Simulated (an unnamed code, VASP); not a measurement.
# HfN: VASP beside the unnamed code

Wanted: the spread between two codes on one cell, functional and k mesh. The cell is taken from a series of runs on this material, whose earlier steps may have relaxed, scaled, displaced or heated it; both programs get it as it stands.

Main program and level: unnamed code; plane waves, with VASP 6.6.1 beside it; LDA.

**1. The starting structure**

It takes space group I4/mmm (No. 139, tetragonal). The conventional cell has a = 3.191 Å, b = 3.191 Å, c = 4.453 Å, α = 90.00°, β = 90.00°, γ = 90.00°. N has 6 Hf at 2.23 to 2.26 Å nearest. Nearest to Hf lie 6 N at 2.23 to 2.26 Å. Farther neighbours and most contacts between anions are not listed.

As a file:

```
N Hf
1.0
     0.00000    2.25641    2.22665
     2.25641    0.00000    2.22665
     2.25641    2.25641    0.00000
N Hf
1 1
Direct
  0.50000 0.50000 0.50000
  0.00000 0.00000 0.00000
```

**2. VASP: zone-centre phonons, LDA**

Second derivatives magnify differences that forces hide, and they need a tight electronic threshold.

Lines of VASP's logs that name or quote its potential files are left out.

INCAR

```
SYSTEM = HfN
PREC = Accurate
ENCUT = 600
EDIFF = 1E-08
NELM = 120
ISMEAR = 1
SIGMA = 0.2
LREAL = .FALSE.
ALGO = Normal
GGA = CA
NBANDS = 13
LASPH = .TRUE.
LORBIT = 11
LWAVE = .FALSE.
LCHARG = .FALSE.
ISIF = 2
IBRION = 8
GGA_COMPAT = .FALSE.
KPAR = 2
```

POSCAR

```
HfN
1.0
    0.0000000000      2.2564099475      2.2266502534
    2.2564099475      0.0000000000      2.2266502534
    2.2564099475      2.2564099475      0.0000000000
N Hf
1 1
Direct
    0.5000000000      0.5000000000      0.5000000000
    0.0000000000      0.0000000000      0.0000000000
```

KPOINTS

```
Automatic mesh
0
Gamma
16 16 16
0 0 0
```

Potentials, in the order of the species: N and Hf_pv (LDA family, release 64).

Command:

```console
> mpirun -np 2 vasp_std
```

Numbers of over 12 decimals in the logs are rounded to 6 here.

The program printed:

```text
[banner, memory and clock lines left out]
running    2 mpi-ranks, on    1 nodes
 distrk:  each k-point on    1 cores,    2 groups
 distr:  one band on    1 cores,    1 groups

 POSCAR found type information on POSCAR N Hf
 POSCAR found :  2 types and       2 ions
 LDA part: xc-table for (Slater(with rela. corr.)+CA(PZ))
 , standard interpolation
 POSCAR, INCAR and KPOINTS ok, starting setup
 FFT: planning ... GRIDC
 FFT: planning ... GRID_SOFT
 FFT: planning ... GRID
 WAVECAR not read
 entering main loop
       N       E                     dE             d eps       ncg     rms          rms(c)
DAV:   1     0.413126863696E+02    0.41313E+02   -0.86470E+03  9074   0.122E+03
DAV:   2    -0.246202668026E+02   -0.65933E+02   -0.61733E+02 11922   0.252E+02
DAV:   3    -0.268316015366E+02   -0.22113E+01   -0.21957E+01 11014   0.362E+01
DAV:   4    -0.268425718929E+02   -0.10970E-01   -0.10955E-01 10042   0.292E+00
DAV:   5    -0.268426510621E+02   -0.79169E-04   -0.79166E-04 10809   0.211E-01    0.519E+01
DAV:   6    -0.240049675626E+02    0.28377E+01   -0.96013E+00  9869   0.237E+01    0.441E+01
DAV:   7    -0.238951522274E+02    0.10982E+00   -0.49095E-01 10182   0.572E+00    0.273E+01
DAV:   8    -0.238646797784E+02    0.30472E-01   -0.11744E-01 10714   0.298E+00    0.549E+00
DAV:   9    -0.238589707696E+02    0.57090E-02   -0.20482E-02 10399   0.111E+00    0.191E+00
DAV:  10    -0.238586956744E+02    0.27510E-03   -0.15269E-03 10849   0.357E-01    0.290E-01
DAV:  11    -0.238586616758E+02    0.33999E-04   -0.11287E-04 10447   0.104E-01    0.178E-02
DAV:  12    -0.238586619506E+02   -0.27477E-06   -0.69329E-06 11249   0.241E-02    0.293E-03
DAV:  13    -0.238586619251E+02    0.25462E-07   -0.82842E-08 10536   0.283E-03    0.543E-03
DAV:  14    -0.238586619222E+02    0.29002E-08   -0.11097E-08  6674   0.954E-04
   1 F= -.23858662E+02 E0= -.23858625E+02  d E =-.110866E-03
 Linear response reoptimize wavefunctions to high precision
DAV:   1    -0.238586619220E+02    0.19782E-09   -0.89476E-10  7571   0.295E-04
DAV:   2    -0.238586619221E+02   -0.24102E-10   -0.12632E-10  4752   0.984E-05
 Linear response DOF=           4
 Linear response progress:
  Degree of freedom:   1/  4
       N       E                     dE             d eps       ncg     rms          rms(c)
RMM:   1    -0.228746681640E+00   -0.22875E+00    0.16575E-01 34961   0.295E+00
RMM:   2    -0.227167924563E+00    0.15788E-02   -0.37122E-03 25436   0.448E-01    0.596E-01
RMM:   3    -0.228039894645E+00   -0.87197E-03   -0.54650E-04 22769   0.144E-01    0.327E-01
RMM:   4    -0.229471570237E+00   -0.14317E-02   -0.44220E-04 22836   0.129E-01    0.456E-02
RMM:   5    -0.229434458379E+00    0.37112E-04   -0.12359E-05 27366   0.259E-02    0.174E-02
RMM:   6    -0.229404864066E+00    0.29594E-04   -0.59814E-07 27484   0.505E-03    0.116E-02
RMM:   7    -0.229396498939E+00    0.83651E-05   -0.70694E-08 27921   0.183E-03    0.537E-03
RMM:   8    -0.229397998386E+00   -0.14994E-05   -0.12732E-09 29794   0.385E-04    0.799E-04
RMM:   9    -0.229398969541E+00   -0.97115E-06   -0.17631E-09 29277   0.985E-05    0.145E-04
RMM:  10    -0.229398957280E+00    0.12260E-07    0.71323E-09 31711   0.201E-05    0.657E-05
RMM:  11    -0.229398922886E+00    0.34394E-07   -0.17375E-09 29425   0.599E-06    0.289E-05
RMM:  12    -0.229398934959E+00   -0.12073E-07   -0.42681E-09 26301   0.251E-06    0.687E-06
RMM:  13    -0.229398934914E+00    0.44940E-10   -0.12020E-09 16776   0.124E-06    0.260E-06
 first order change of Fermi-energy  -0.11076E-03
 force on displaced ion       1 direction 1 : -11.387   0.000   0.000
 Linear response progress:
  Degree of freedom:   2/  4
       N       E                     dE             d eps       ncg     rms          rms(c)
RMM:   1    -0.230175155018E+00   -0.23018E+00    0.16545E-01 19251   0.298E+00
RMM:   2    -0.228082115784E+00    0.20930E-02   -0.39611E-03 14269   0.459E-01    0.681E-01
RMM:   3    -0.228967075573E+00   -0.88496E-03   -0.57463E-04 12788   0.148E-01    0.373E-01
RMM:   4    -0.230439939167E+00   -0.14729E-02   -0.44917E-04 12689   0.131E-01    0.495E-02
RMM:   5    -0.230413179383E+00    0.26760E-04   -0.12800E-05 15292   0.264E-02    0.193E-02
RMM:   6    -0.230374658809E+00    0.38521E-04   -0.81785E-07 15106   0.606E-03    0.121E-02
RMM:   7    -0.230366544267E+00    0.81145E-05   -0.89477E-08 15428   0.203E-03    0.575E-03
RMM:   8    -0.230365679658E+00    0.86461E-06   -0.22457E-09 16509   0.388E-04    0.186E-03
RMM:   9    -0.230367170136E+00   -0.14905E-05   -0.50560E-10 16182   0.138E-04    0.365E-05
RMM:  10    -0.230367301202E+00   -0.13107E-06    0.47842E-09 17070   0.268E-05    0.132E-04
RMM:  11    -0.230367244358E+00    0.56844E-07   -0.20898E-09 16437   0.890E-06    0.594E-06
RMM:  12    -0.230367258416E+00   -0.14058E-07   -0.13208E-08 14899   0.294E-06    0.252E-06
RMM:  13    -0.230367257543E+00    0.87334E-09   -0.39484E-09  9671   0.143E-06    0.131E-06
 first order change of Fermi-energy  -0.29349E-03
 force on displaced ion       1 direction 3 :   0.000   0.000 -13.268
 Linear response progress:
  Degree of freedom:   3/  4
       N       E                     dE             d eps       ncg     rms          rms(c)
RMM:   1    -0.207302489023E+00   -0.20730E+00    0.34330E+00 18650   0.113E+01
RMM:   2    -0.204128350119E+00    0.31741E-02   -0.26195E-02 24649   0.118E+00    0.597E-01
RMM:   3    -0.203652637598E+00    0.47571E-03   -0.66028E-04 29865   0.129E-01    0.312E-01
RMM:   4    -0.203207849666E+00    0.44479E-03   -0.66257E-05 32583   0.513E-02    0.144E-01
RMM:   5    -0.202943371112E+00    0.26448E-03   -0.13724E-05 34153   0.236E-02    0.146E-02
RMM:   6    -0.202957069857E+00   -0.13699E-04   -0.28040E-06 32298   0.949E-03    0.103E-02
RMM:   7    -0.202957510561E+00   -0.44070E-06    0.75829E-06 35161   0.208E-03    0.822E-03
RMM:   8    -0.202957256573E+00    0.25399E-06   -0.12327E-06 35745   0.642E-04    0.155E-03
RMM:   9    -0.202957132170E+00    0.12440E-06   -0.24531E-06 36958   0.226E-04    0.302E-04
RMM:  10    -0.202957204960E+00   -0.72790E-07   -0.15210E-06 36780   0.802E-05    0.807E-05
RMM:  11    -0.202957238802E+00   -0.33842E-07   -0.79517E-07 35710   0.356E-05    0.975E-06
RMM:  12    -0.202957234830E+00    0.39716E-08   -0.43274E-07 34480   0.178E-05    0.138E-05
RMM:  13    -0.202957236108E+00   -0.12778E-08   -0.23481E-07 26518   0.903E-06    0.114E-05
RMM:  14    -0.202957236046E+00    0.62141E-10   -0.13228E-07 23338   0.525E-06    0.878E-06
RMM:  15    -0.202957236565E+00   -0.51968E-09   -0.69679E-08 22665   0.341E-06    0.909E-07
 first order change of Fermi-energy   0.15162E-03
 force on displaced ion       2 direction 1 : -11.390   0.000   0.000
 Linear response progress:
  Degree of freedom:   4/  4
       N       E                     dE             d eps       ncg     rms          rms(c)
RMM:   1    -0.206327204673E+00   -0.20633E+00    0.35116E+00 10573   0.114E+01
RMM:   2    -0.202986943854E+00    0.33403E-02   -0.26256E-02 13878   0.118E+00    0.670E-01
RMM:   3    -0.202438283163E+00    0.54866E-03   -0.69302E-04 16515   0.135E-01    0.358E-01
RMM:   4    -0.201931819098E+00    0.50646E-03   -0.85261E-05 18060   0.587E-02    0.154E-01
RMM:   5    -0.201670873782E+00    0.26095E-03   -0.15214E-05 19105   0.246E-02    0.175E-02
RMM:   6    -0.201686847800E+00   -0.15974E-04   -0.20684E-08 17864   0.108E-02    0.126E-02
RMM:   7    -0.201687594875E+00   -0.74708E-06    0.53232E-06 19365   0.230E-03    0.991E-03
RMM:   8    -0.201687440032E+00    0.15484E-06   -0.29718E-06 19874   0.698E-04    0.284E-03
RMM:   9    -0.201687330230E+00    0.10980E-06   -0.33107E-06 20265   0.277E-04    0.405E-04
RMM:  10    -0.201687442764E+00   -0.11253E-06   -0.23700E-06 20316   0.938E-05    0.140E-04
RMM:  11    -0.201687502486E+00   -0.59721E-07   -0.11197E-06 20272   0.400E-05    0.197E-05
RMM:  12    -0.201687511638E+00   -0.91524E-08   -0.60309E-07 19207   0.194E-05    0.222E-05
RMM:  13    -0.201687519623E+00   -0.79853E-08   -0.29688E-07 14812   0.985E-06    0.105E-05
RMM:  14    -0.201687521291E+00   -0.16674E-08   -0.18015E-07 13126   0.573E-06    0.113E-05
RMM:  15    -0.201687523180E+00   -0.18890E-08   -0.89943E-08 12937   0.367E-06    0.765E-07
 first order change of Fermi-energy   0.39780E-03
 force on displaced ion       2 direction 3 :   0.000   0.000 -13.267
 Linear response finished
```

Parts of OUTCAR (step 2):

```text
ion  position               nearest neighbor table
   1  0.500  0.500  0.500-   2 2.23   2 2.23   2 2.26   2 2.26   2 2.26   2 2.26
   2  0.000  0.000  0.000-   1 2.23   1 2.23   1 2.26   1 2.26   1 2.26   1 2.26

  LATTYP: Found a body centered tetragonal cell.
 ALAT       =     3.1910455500
 C/A-ratio  =     1.3955615603

 Subroutine GETGRP returns: Found 16 space group operations
 (whereof 16 operations were pure point group operations)

The static configuration has the point symmetry D_4h.

 Found    349 irreducible k-points:

   k-points           NKPTS =    349   k-points in BZ     NKDIM =    349   number of bands    NBANDS=     13

   dimension x,y,z NGX =    28 NGY =   28 NGZ =   28
   dimension x,y,z NGXF=    56 NGYF=   56 NGZF=   56

   ENCUT  =  600.0 eV  44.10 Ry    6.64 a.u.   6.33  6.33  6.37*2*pi/ulx,y,z

   NELECT =      15.0000    total number of electrons

 k-points in reciprocal lattice and weights: Automatic mesh
   0.00000000  0.00000000  0.00000000       0.000
   0.06250000  0.00000000  0.00000000       0.002
   0.12500000  0.00000000  0.00000000       0.002
   0.18750000  0.00000000  0.00000000       0.002
   0.25000000  0.00000000  0.00000000       0.002
   0.31250000  0.00000000  0.00000000       0.002
   0.37500000  0.00000000  0.00000000       0.002
   0.43750000  0.00000000  0.00000000       0.002
   0.50000000  0.00000000  0.00000000       0.001
[...]
-0.31250000  0.18750000  0.50000000       0.001
  -0.25000000  0.25000000  0.50000000       0.000

 average (electrostatic) potential at core
       1 -61.1773       2 -34.7681

  Total       -1.1891475     -1.1891475     -0.1845317      0.0000000      0.0000000      0.0000000
  in kB      -84.0288233    -84.0288233    -13.0395778      0.0000000      0.0000000      0.0000000
  external PRESSURE =     -60.3657415 kB  Pullay stress =       0.0000000 kB

  energy-cutoff  :      600.00
  volume of cell :       22.67
      direct lattice vectors                 reciprocal lattice vectors
     0.000000000  2.256409947  2.226650253    -0.221590939  0.221590939  0.224552553
     2.256409947  0.000000000  2.226650253     0.221590939 -0.221590939  0.224552553
     2.256409947  2.256409947  0.000000000     0.221590939  0.221590939 -0.224552553

 POSITION                                       TOTAL-FORCE (eV/Angst)
 -----------------------------------------------------------------------------------
      2.25641      2.25641      2.22665        -0.000000      0.000000      0.000000
      0.00000      0.00000      0.00000         0.000000     -0.000000      0.000000
 -----------------------------------------------------------------------------------
    total drift:                                0.000000      0.000000      0.000000

 Eigenvectors and eigenvalues of the dynamical matrix
 ----------------------------------------------------

   1 f  =   15.804092 THz    99.300036 2PiTHz  527.167752 cm-1    65.360442 meV
             X         Y         Z           dx          dy          dz
      2.256410  2.256410  2.226650     0.000000   -0.000000    0.962947
      0.000000  0.000000  0.000000     0.000000   -0.000000   -0.269690

   2 f  =   14.641432 THz    91.994828 2PiTHz  488.385591 cm-1    60.552069 meV
             X         Y         Z           dx          dy          dz
      2.256410  2.256410  2.226650     0.962938    0.000000    0.000000
      0.000000  0.000000  0.000000    -0.269722    0.000000    0.000000

   3 f  =   14.641432 THz    91.994828 2PiTHz  488.385591 cm-1    60.552069 meV
             X         Y         Z           dx          dy          dz
      2.256410  2.256410  2.226650     0.000000   -0.962938   -0.000000
      0.000000  0.000000  0.000000     0.000000    0.269722    0.000000

   4 f/i=    0.000104 THz     0.000650 2PiTHz    0.003453 cm-1     0.000428 meV
             X         Y         Z           dx          dy          dz
      2.256410  2.256410  2.226650     0.000000   -0.000000    0.269690
      0.000000  0.000000  0.000000     0.000000   -0.000000    0.962947

   5 f/i=    0.000393 THz     0.002468 2PiTHz    0.013101 cm-1     0.001624 meV
             X         Y         Z           dx          dy          dz
      2.256410  2.256410  2.226650     0.058526   -0.263295   -0.000000
      0.000000  0.000000  0.000000     0.208946   -0.939996   -0.000000

   6 f/i=    0.000393 THz     0.002468 2PiTHz    0.013101 cm-1     0.001624 meV
             X         Y         Z           dx          dy          dz
      2.256410  2.256410  2.226650    -0.263295   -0.058526   -0.000000
      0.000000  0.000000  0.000000    -0.939996   -0.208946   -0.000000

 ELASTIC MODULI CONTR FROM IONIC RELAXATION (kBar)
 Direction    XX          YY          ZZ          XY          YZ          ZX
 --------------------------------------------------------------------------------
 XX           0.0000      0.0000      0.0000      0.0000      0.0000      0.0000
 YY           0.0000      0.0000      0.0000      0.0000      0.0000      0.0000
 ZZ           0.0000      0.0000      0.0000      0.0000      0.0000      0.0000
 XY           0.0000      0.0000      0.0000      0.0000      0.0000      0.0000
 YZ           0.0000      0.0000      0.0000      0.0000      0.0000      0.0000
 ZX           0.0000      0.0000      0.0000      0.0000      0.0000      0.0000
 --------------------------------------------------------------------------------
```

Harder data sets than Hf_pv exist (the GW ones), and pressures, volumes and forces can shift noticeably with them.

[end of part 1 of 2]

[Lines on the potential files, build, host, timing and source positions are cut from VASP's logs without a mark.]

[Logs are printed without paths, hosts, clocks, repeated set-up lines and the standing remarks that a program may print on its own settings, such as how far it seeks lower states.]

[Hosts, paths, dates, database ids (printed as entryN), source tags and the programs' standing remarks are cut or masked in the printed files.]

[VASP runs that did not converge can be left out without a line of their own.]
